Can a calculation tell us which published lattice constant of α-zirconium to trust? Four papers give room for the question, though they hold fewer independent answers than entries.

| quantity | paper | description | value | conditions | method and sample |
| --- | --- | --- | --- | --- | --- |
| Lattice constant a (Å) | [1] | a0 from equation-of-state fit | 3.2345 ± 0.0005 | room temperature | synchrotron XRD in DAC, Birch-Murnaghan fit; commercially pure, annealed at 600 C |
|  | [1] | zero-pressure a0 of alpha Zr, cold-rolled sample | 3.2344 ± 0.0012 | room temperature | Birch-Murnaghan fit to p-a data, powder XRD in DAC, heavily cold-rolled Zr |
|  | [2] | a | 3.233 | – | X-ray diffraction; commercial polycrystalline target, 99.9% purity |
|  | [2], nominal | literature value of a for alpha-Zr, also used as model cell | 3.232 | – | JCPDS diffraction card 00-005-0665 |
|  | [4] | a from theta/2theta XRD | 3.233 | – | X-ray diffraction; commercial 99.9% Zr target, 0001-textured |
| Lattice constant c (Å) | [1] | c0 from equation-of-state fit | 5.1510 ± 0.0009 | room temperature | synchrotron XRD in DAC, Birch-Murnaghan fit; commercially pure, annealed at 600 C |
|  | [1] | zero-pressure c0 of alpha Zr, cold-rolled sample | 5.1496 ± 0.0029 | room temperature | Birch-Murnaghan fit to p-c data, powder XRD in DAC, heavily cold-rolled Zr |
|  | [2], nominal | c of hexagonal Zr metal used as input for calculated spectra | 5.147 | – | model cell for FEFF XANES calculation, given in figure caption |
|  | [4] | c from theta/2theta XRD | 5.149 | – | X-ray diffraction; commercial 99.9% Zr target, 0001-textured |
| Volume per formula unit (one atom) (Å³) | [3] | V0 per formula unit (one atom), from 3rd order Birch-Murnaghan fit | 23.269 | ambient pressure | hydrostatic synchrotron XRD in diamond anvil cell; commercially pure, cold-rolled polycrystalline specks in silicone oil |

Papers [1] and [3] share authors and a commercial source of metal. Papers [2] and [4] also share authors, and both describe a 99.9 % target from the same supplier, measured on the same type of diffractometer. [2] names that target as its α-Zr sample and shows its diffraction pattern, so the two values of 3.233 Å may well be one measurement. The entries marked nominal come from a diffraction card and say nothing new about these samples.

What remains agrees closely. The measured values of $a$ span 0.0015 Å and those of $c$ span 0.002 Å. By Bragg's law, an error of 0.01° in the 0002 peak angle of [4] would already move $c$ by about 0.001 Å. In [1], cold-rolled and annealed metal give the same zero-pressure edges within the errors of the fits, although their domain sizes and dislocation densities differ greatly. The paper does find the cold-rolled metal less compressible, and suggests microstrain and grain boundaries as reasons. It also warns that its α-phase fits are not tightly constrained. The target in [4] showed about 22 at.% oxygen at its surface, a figure its authors think exaggerated. Its cell still agrees with those of [1], which speaks against that much oxygen in the bulk.

The volumes agree less well. The two-atom cell of [1] holds 46.669 Å³ for annealed and 46.652 Å³ for cold-rolled metal; these are whole-cell volumes, twice the per-atom quantity of the table, and they add little beyond the edges. Per atom, the value in [3] is 0.2 to 0.3 % smaller. Counting the errors of [1] alone, that is about two standard deviations from its cold-rolled fit, but about six from the annealed one. Both papers reach zero pressure by fitting compression data over a short range, so part of the gap may lie in the fits.

These are cells at or presumably near room temperature, while the calculation has static nuclei. Taking off roughly 0.1 % for thermal expansion and up to about 0.1 % for zero-point motion, both recalled sizes and applied equally on both axes, puts the static target near 3.23 Å for $a$ and 5.14 Å for $c$. This allowance is rough, yet it is larger than the disagreement between the papers over the edges.

The levels were chosen to bracket the answer. LDA usually binds too strongly and PBE often slightly too weakly; PBEsol is built for the lattices of solids, the D3(BJ) term adds dispersion to PBE, and r2SCAN uses a richer description of the density. A coarse PBE run shows how much the numerical settings matter. VASP gave the following.

| quantity | measured range | level | computed | place |
| --- | --- | --- | --- | --- |
| Lattice constant a (Å) | 3.233 to 3.2345 | PBE, coarse k mesh, 300 eV | 3.234 | inside |
|  |  | LDA | 3.149 | −0.084 (−2.6 %) |
|  |  | PBE | 3.233 | 0.000 |
|  |  | PBEsol | 3.186 | −0.047 (−1.5 %) |
|  |  | PBE+D3(BJ) | 3.185 | −0.048 (−1.5 %) |
|  |  | r2SCAN | 3.246 | +0.011 (+0.3 %) |
| Lattice constant c (Å) | 5.149 to 5.1510 | PBE, coarse k mesh, 300 eV | 5.151 | 0.000 |
|  |  | LDA | 5.082 | −0.067 (−1.3 %) |
|  |  | PBE | 5.168 | +0.017 (+0.3 %) |
|  |  | PBEsol | 5.114 | −0.035 (−0.7 %) |
|  |  | PBE+D3(BJ) | 5.110 | −0.039 (−0.7 %) |
|  |  | r2SCAN | 5.150 | inside |
| Volume per formula unit (one atom) (Å³) | 23.269 | PBE, coarse k mesh, 300 eV | 23.32 | +0.05 (+0.2 %) |
|  |  | LDA | 21.83 | −1.44 (−6.2 %) |
|  |  | PBE | 23.39 | +0.12 (+0.5 %) |
|  |  | PBEsol | 22.48 | −0.79 (−3.4 %) |
|  |  | PBE+D3(BJ) | 22.45 | −0.82 (−3.5 %) |
|  |  | r2SCAN | 23.49 | +0.22 (+1.0 %) |

Range: measured and cited values, without nominal or rough ones where firmer ones exist. Place: inside the range, or computed less its nearer end; for a wide or divided range, computed less its lower / upper end.

Settings of the self-consistent runs (cutoff, k mesh or basis, occupations): PBE, coarse k mesh, 300 eV: 300 eV, 8×8×4, methfessel-paxton 0.1 eV; LDA / PBE / PBE+D3(BJ) / PBEsol / r2SCAN: 600 eV, 15×15×7, methfessel-paxton 0.1 eV.

The levels span 0.096 Å in $a$ and 0.086 Å in $c$, dozens of times the spread of the measurements. None can therefore favour one of these diffraction values over another. PBE meets $a$ but is 0.017 Å too long in $c$; r2SCAN meets $c$ but is 0.011 Å too long in $a$. The static target lies lower, which makes these two look somewhat worse and the three short-celled levels somewhat better, without bringing those three up to it.

The ratio $c/a$ seems a better judge, since an error in the length scale cancels in it. The measured pairs in [1] and [4] give 1.592 to 1.593. The calculations give 1.61 with LDA and PBEsol, 1.60 with PBE+D3(BJ) and PBE, and 1.59 with r2SCAN and coarse PBE. The rounding flatters r2SCAN, whose ratio lies below the measured one by about as much as that of PBE lies above it. Here too the papers agree far better than the levels do.

The coarse run looks best of all, and that is luck. Its cutoff is 300 eV instead of 600 eV and its mesh 8×8×4 instead of 15×15×7. Together these changes shorten $c$ by 0.017 Å and reduce the volume per atom from 23.39 to 23.32 Å³. That volume change is as large as the disagreement between [1] and [3]. The pair of runs doesn't separate cutoff from mesh, and convergence of the finer settings to the precision of the measurements remains untested. PBEsol and r2SCAN also use frozen atomic cores made with PBE, an error that isn't sized here.

The PBEsol relaxation shows how such a value is obtained. `ISIF = 3` frees both the cell and the atoms, and the final edges stand under `direct lattice vectors`.

The input:

```
=== INCAR ===
SYSTEM = Zr
PREC = Accurate
ENCUT = 600
EDIFF = 1E-6
ISMEAR = 1
SIGMA = 0.1
LREAL = .False.
LASPH = .True.
NELM = 80
ALGO = Normal
ISIF = 3
LWAVE = .False.
LCHARG = .False.
GGA = PS
IBRION = 2
NSW = 90
EDIFFG = -0.01
=== KPOINTS ===
regular mesh
0
Gamma
  15 15 7
  0 0 0
=== POSCAR ===
Zr
1.0
    3.2320000000      0.0000000000      0.0000000000
   -1.6160000000      2.7989941050      0.0000000000
    0.0000000000      0.0000000000      5.1470000000
Zr
2
Direct
    0.3333333333      0.6666666667      0.2500000000
    0.6666666667      0.3333333333      0.7500000000
=== PAW datasets ===
Zr_sv (PBE set)
```

Run as:

```
mpirun -np 1 vasp_std > vasp.out
```

Printed output ([...] marks what is left out):

```
--- OSZICAR ---
   1 F= -.18148062E+02 E0= -.18148317E+02  d E =-.181481E+02
   2 F= -.18147546E+02 E0= -.18147987E+02  d E =0.516260E-03
   3 F= -.18164775E+02 E0= -.18165127E+02  d E =-.167125E-01
[...]
   5 F= -.18165080E+02 E0= -.18165428E+02  d E =-.307757E-03
   6 F= -.18165124E+02 E0= -.18165464E+02  d E =-.352045E-03
   7 F= -.18165123E+02 E0= -.18165462E+02  d E =-.351346E-03
--- OUTCAR ---
 The point group associated with its full space group is D_6h.
 Subroutine INISYM returns: Found 24 space group operations
 Found    108 irreducible k-points:
   k-points           NKPTS =    108   k-points in BZ     NKDIM =    108   number of bands    NBANDS=     16
[...]
  in kB        0.5995912      0.5995912      0.3498009      0.0000000     -0.0000000      0.0000000
  external PRESSURE =       0.5163278 kB  Pullay stress =       0.0000000 kB
[...]
 VOLUME and BASIS-vectors are now :
  energy-cutoff  :      600.00
  volume of cell :       44.94
      direct lattice vectors                 reciprocal lattice vectors
     3.185544912 -0.000000000  0.000000000     0.313918035  0.181240662 -0.000000000
    -1.592772456  2.758762819 -0.000000000     0.000000000  0.362481324 -0.000000000
     0.000000000  0.000000000  5.113534598     0.000000000  0.000000000  0.195559447
[...]
 POSITION                                       TOTAL-FORCE (eV/Angst)
     -0.00000      1.83918      1.27838        -0.000000      0.000000     -0.000000
      1.59277      0.91959      3.83515         0.000000     -0.000000      0.000000
[...]
  FREE ENERGIE OF THE ION-ELECTRON SYSTEM (eV)
  free  energy   TOTEN  =       -18.1651233095 eV
  energy  without entropy=      -18.1661389838  energy(sigma->0) =      -18.16546187
[...]
 reached required accuracy - stopping structural energy minimisation
[...]
```

The run used 3.2 min of wall time (3.2 min of CPU time) on 1 MPI rank of AMD EPYC 9R45 (Zen 5), shared host; peak memory 0.21 GiB.

The run meets its stopping criterion with about 0.5 kB of pressure left. A second relaxation from this cell raises the volume from 44.94 to 44.96 Å³, a change well below the gap between [1] and [3]. The starting edges equal those of the diffraction card, but the relaxation leaves them. PBE, too, moves $c$ away from its start, to 5.168 Å, so its agreement with 3.233 Å in $a$ isn't a memory of the start.

For the dispersion-corrected run, the functional returns to PBE and `IVDW = 12` switches on the correction.

The input, as changes against the previous one (- removed, + added):

```diff
-INCAR: GGA = PS
+INCAR: GGA = PE
+INCAR: IVDW = 12
```

Command:

```
mpirun -np 1 vasp_std > vasp.out
```

Output ([...] marks what is left out):

```
--- OSZICAR ---
   1 F= -.18098774E+02 E0= -.18098953E+02  d E =-.180988E+02
   2 F= -.18098929E+02 E0= -.18099326E+02  d E =-.154787E-03
   3 F= -.18116431E+02 E0= -.18116707E+02  d E =-.176567E-01
   4 F= -.18116429E+02 E0= -.18116708E+02  d E =-.176549E-01
   5 F= -.18116731E+02 E0= -.18117002E+02  d E =-.301669E-03
   6 F= -.18116766E+02 E0= -.18117030E+02  d E =-.336909E-03
--- OUTCAR ---
 The point group associated with its full space group is D_6h.
 Subroutine INISYM returns: Found 24 space group operations
 Found    108 irreducible k-points:
[...]
  in kB       0.41451     0.41451     0.68632    -0.00000    -0.00000     0.00000
  external pressure =        0.51 kB  Pullay stress =        0.00 kB
[...]
 VOLUME and BASIS-vectors are now :
  energy-cutoff  :      600.00
  volume of cell :       44.89
      direct lattice vectors                 reciprocal lattice vectors
     3.185035969  0.000000000  0.000000000     0.313968197  0.181269623  0.000000000
    -1.592517984  2.758322061  0.000000000    -0.000000000  0.362539246  0.000000000
     0.000000000 -0.000000000  5.109754190     0.000000000 -0.000000000  0.195704130
[...]
 POSITION                                       TOTAL-FORCE (eV/Angst)
     -0.00000      1.83888      1.27744        -0.000000      0.000000      0.000000
      1.59252      0.91944      3.83232         0.000000     -0.000000      0.000000
[...]
  FREE ENERGIE OF THE ION-ELECTRON SYSTEM (eV)
  free  energy   TOTEN  =       -18.1167661536 eV
  energy  without entropy=      -18.1175579589  energy(sigma->0) =      -18.11703009
[...]
 reached required accuracy - stopping structural energy minimisation
[...]
```

Time: 3.4 min of wall time (3.4 min of CPU time) on 1 MPI rank of Intel Xeon Platinum 8488C (Sapphire Rapids), shared host; peak memory 0.24 GiB.

After their second relaxations, PBEsol and PBE+D3(BJ) differ by only 0.001 Å in $a$, yet both lie about 0.047 Å below the measured range. Two calculations can thus agree as closely as two diffractometers and still be wrong together. With PBE alone $a$ is 3.233 Å, so the shortening in the second case comes from the dispersion term. A likely reason is that a pairwise attraction neglects much of the screening by the conduction electrons. The single runs behind the table took from 11 s to 13 min of CPU time on shared and unlike processors.

There is one larger disagreement on which the calculations have something to say. X-ray absorption fits in [2] and [4] put the neighbour distance along the cell edge at 3.247 and 3.254 Å, each with a stated error of 0.005 Å, well above the 3.233 Å from diffraction. They are not tabled with $a$ because they are fitted local distances from two overlapping shells. The other shell comes out at 3.165 and 3.160 Å, so the two shells are 0.082 and 0.094 Å apart. Diffraction in [4] makes them 0.053 Å apart.

In the relaxed crystals the separation is 0.025 Å with LDA, 0.036 Å with PBEsol, 0.037 Å with PBE+D3(BJ), 0.045 Å with PBE, 0.053 Å with coarse PBE and 0.061 Å with r2SCAN. Every level falls short of the absorption fits. This leans towards diffraction as the measure of the ideal crystal, though the levels disagree too much among themselves to prove it.

[2] judges its fitted distances to agree well with those of the card cell, and attributes the remaining difference to absorption probing short-range order and diffraction long-range order. [4] calls its fitted Zr distances close to diffraction, gives the same reason for such gaps in general, and adds, arguing mainly from its zirconium boride samples, that oxygen lengthens the Zr–Zr bonds. The averages suggest something simpler. The average of the two fitted distances is the same in [2] and [4] to about 0.001 Å, though the two fits may concern the same target and so may not be independent. It matches the average of the two diffraction distances in [4] just as closely. A general expansion would raise that average, and also the distance along $c$, which the fit in [4] puts at 5.147 Å against 5.149 Å from diffraction. A fit that pushes two unresolved shells apart would leave it alone, and this seems to us the likelier cause. It remains a conjecture: the fit in [4] also carries an oxide part, and the one in [2] assumes random orientation or cubic symmetry.

The volume gap between [1] and [3] is of another kind. The ω-phase volume in [3], which is evidently half a three-atom cell despite its label, is also smaller than the ω cells of [1] would give. A small difference in length scale would act on both phases in this way. The wavelength in [3] carries an uncertainty of 0.1 %, or 0.3 % in volume if it passed fully into the cell; calibration against a standard could remove much of that. A second wavelength printed there, read with its decimal point moved, is about 0.4 % longer. Confusing the two would change the volume by about 1.2 %, far more than the gap, so it doesn't explain it. The scale error remains a conjecture, and a calculation for a perfect crystal cannot test it, because the wavelength never enters the calculation.

Left out of the tables because every computed level lay so far from the measured value that the two may not be the same quantity: [1] cell volume (ambient volume of whole unit cell (two atoms), not per atom,), 46.652 A3.

Not tabled: 4 values judged unlike the model in sample, phase or kind, or repeated from another paper; 3 with no like computed quantity; 3 for want of room.

Papers:

[1] "Effect of initial microstructure on its evolution and alpha rightarrow omega phase transition in Zr under hydrostatic loading" (2023, arXiv:2301.10475)  
[2] "Bonding Structures of ZrHx Thin Films by X-ray Spectroscopy" (2017, arXiv:1711.09415)  
[3] "Tensorial stress-plastic strain fields in alpha-omega Zr mixture, transformation kinetics, and friction in diamond anvil cell" (2022, arXiv:2212.13000)  
[4] "Chemical Bonding in Epitaxial ZrB2 Studied by X-ray Spectroscopy" (2018, arXiv:1801.08663)
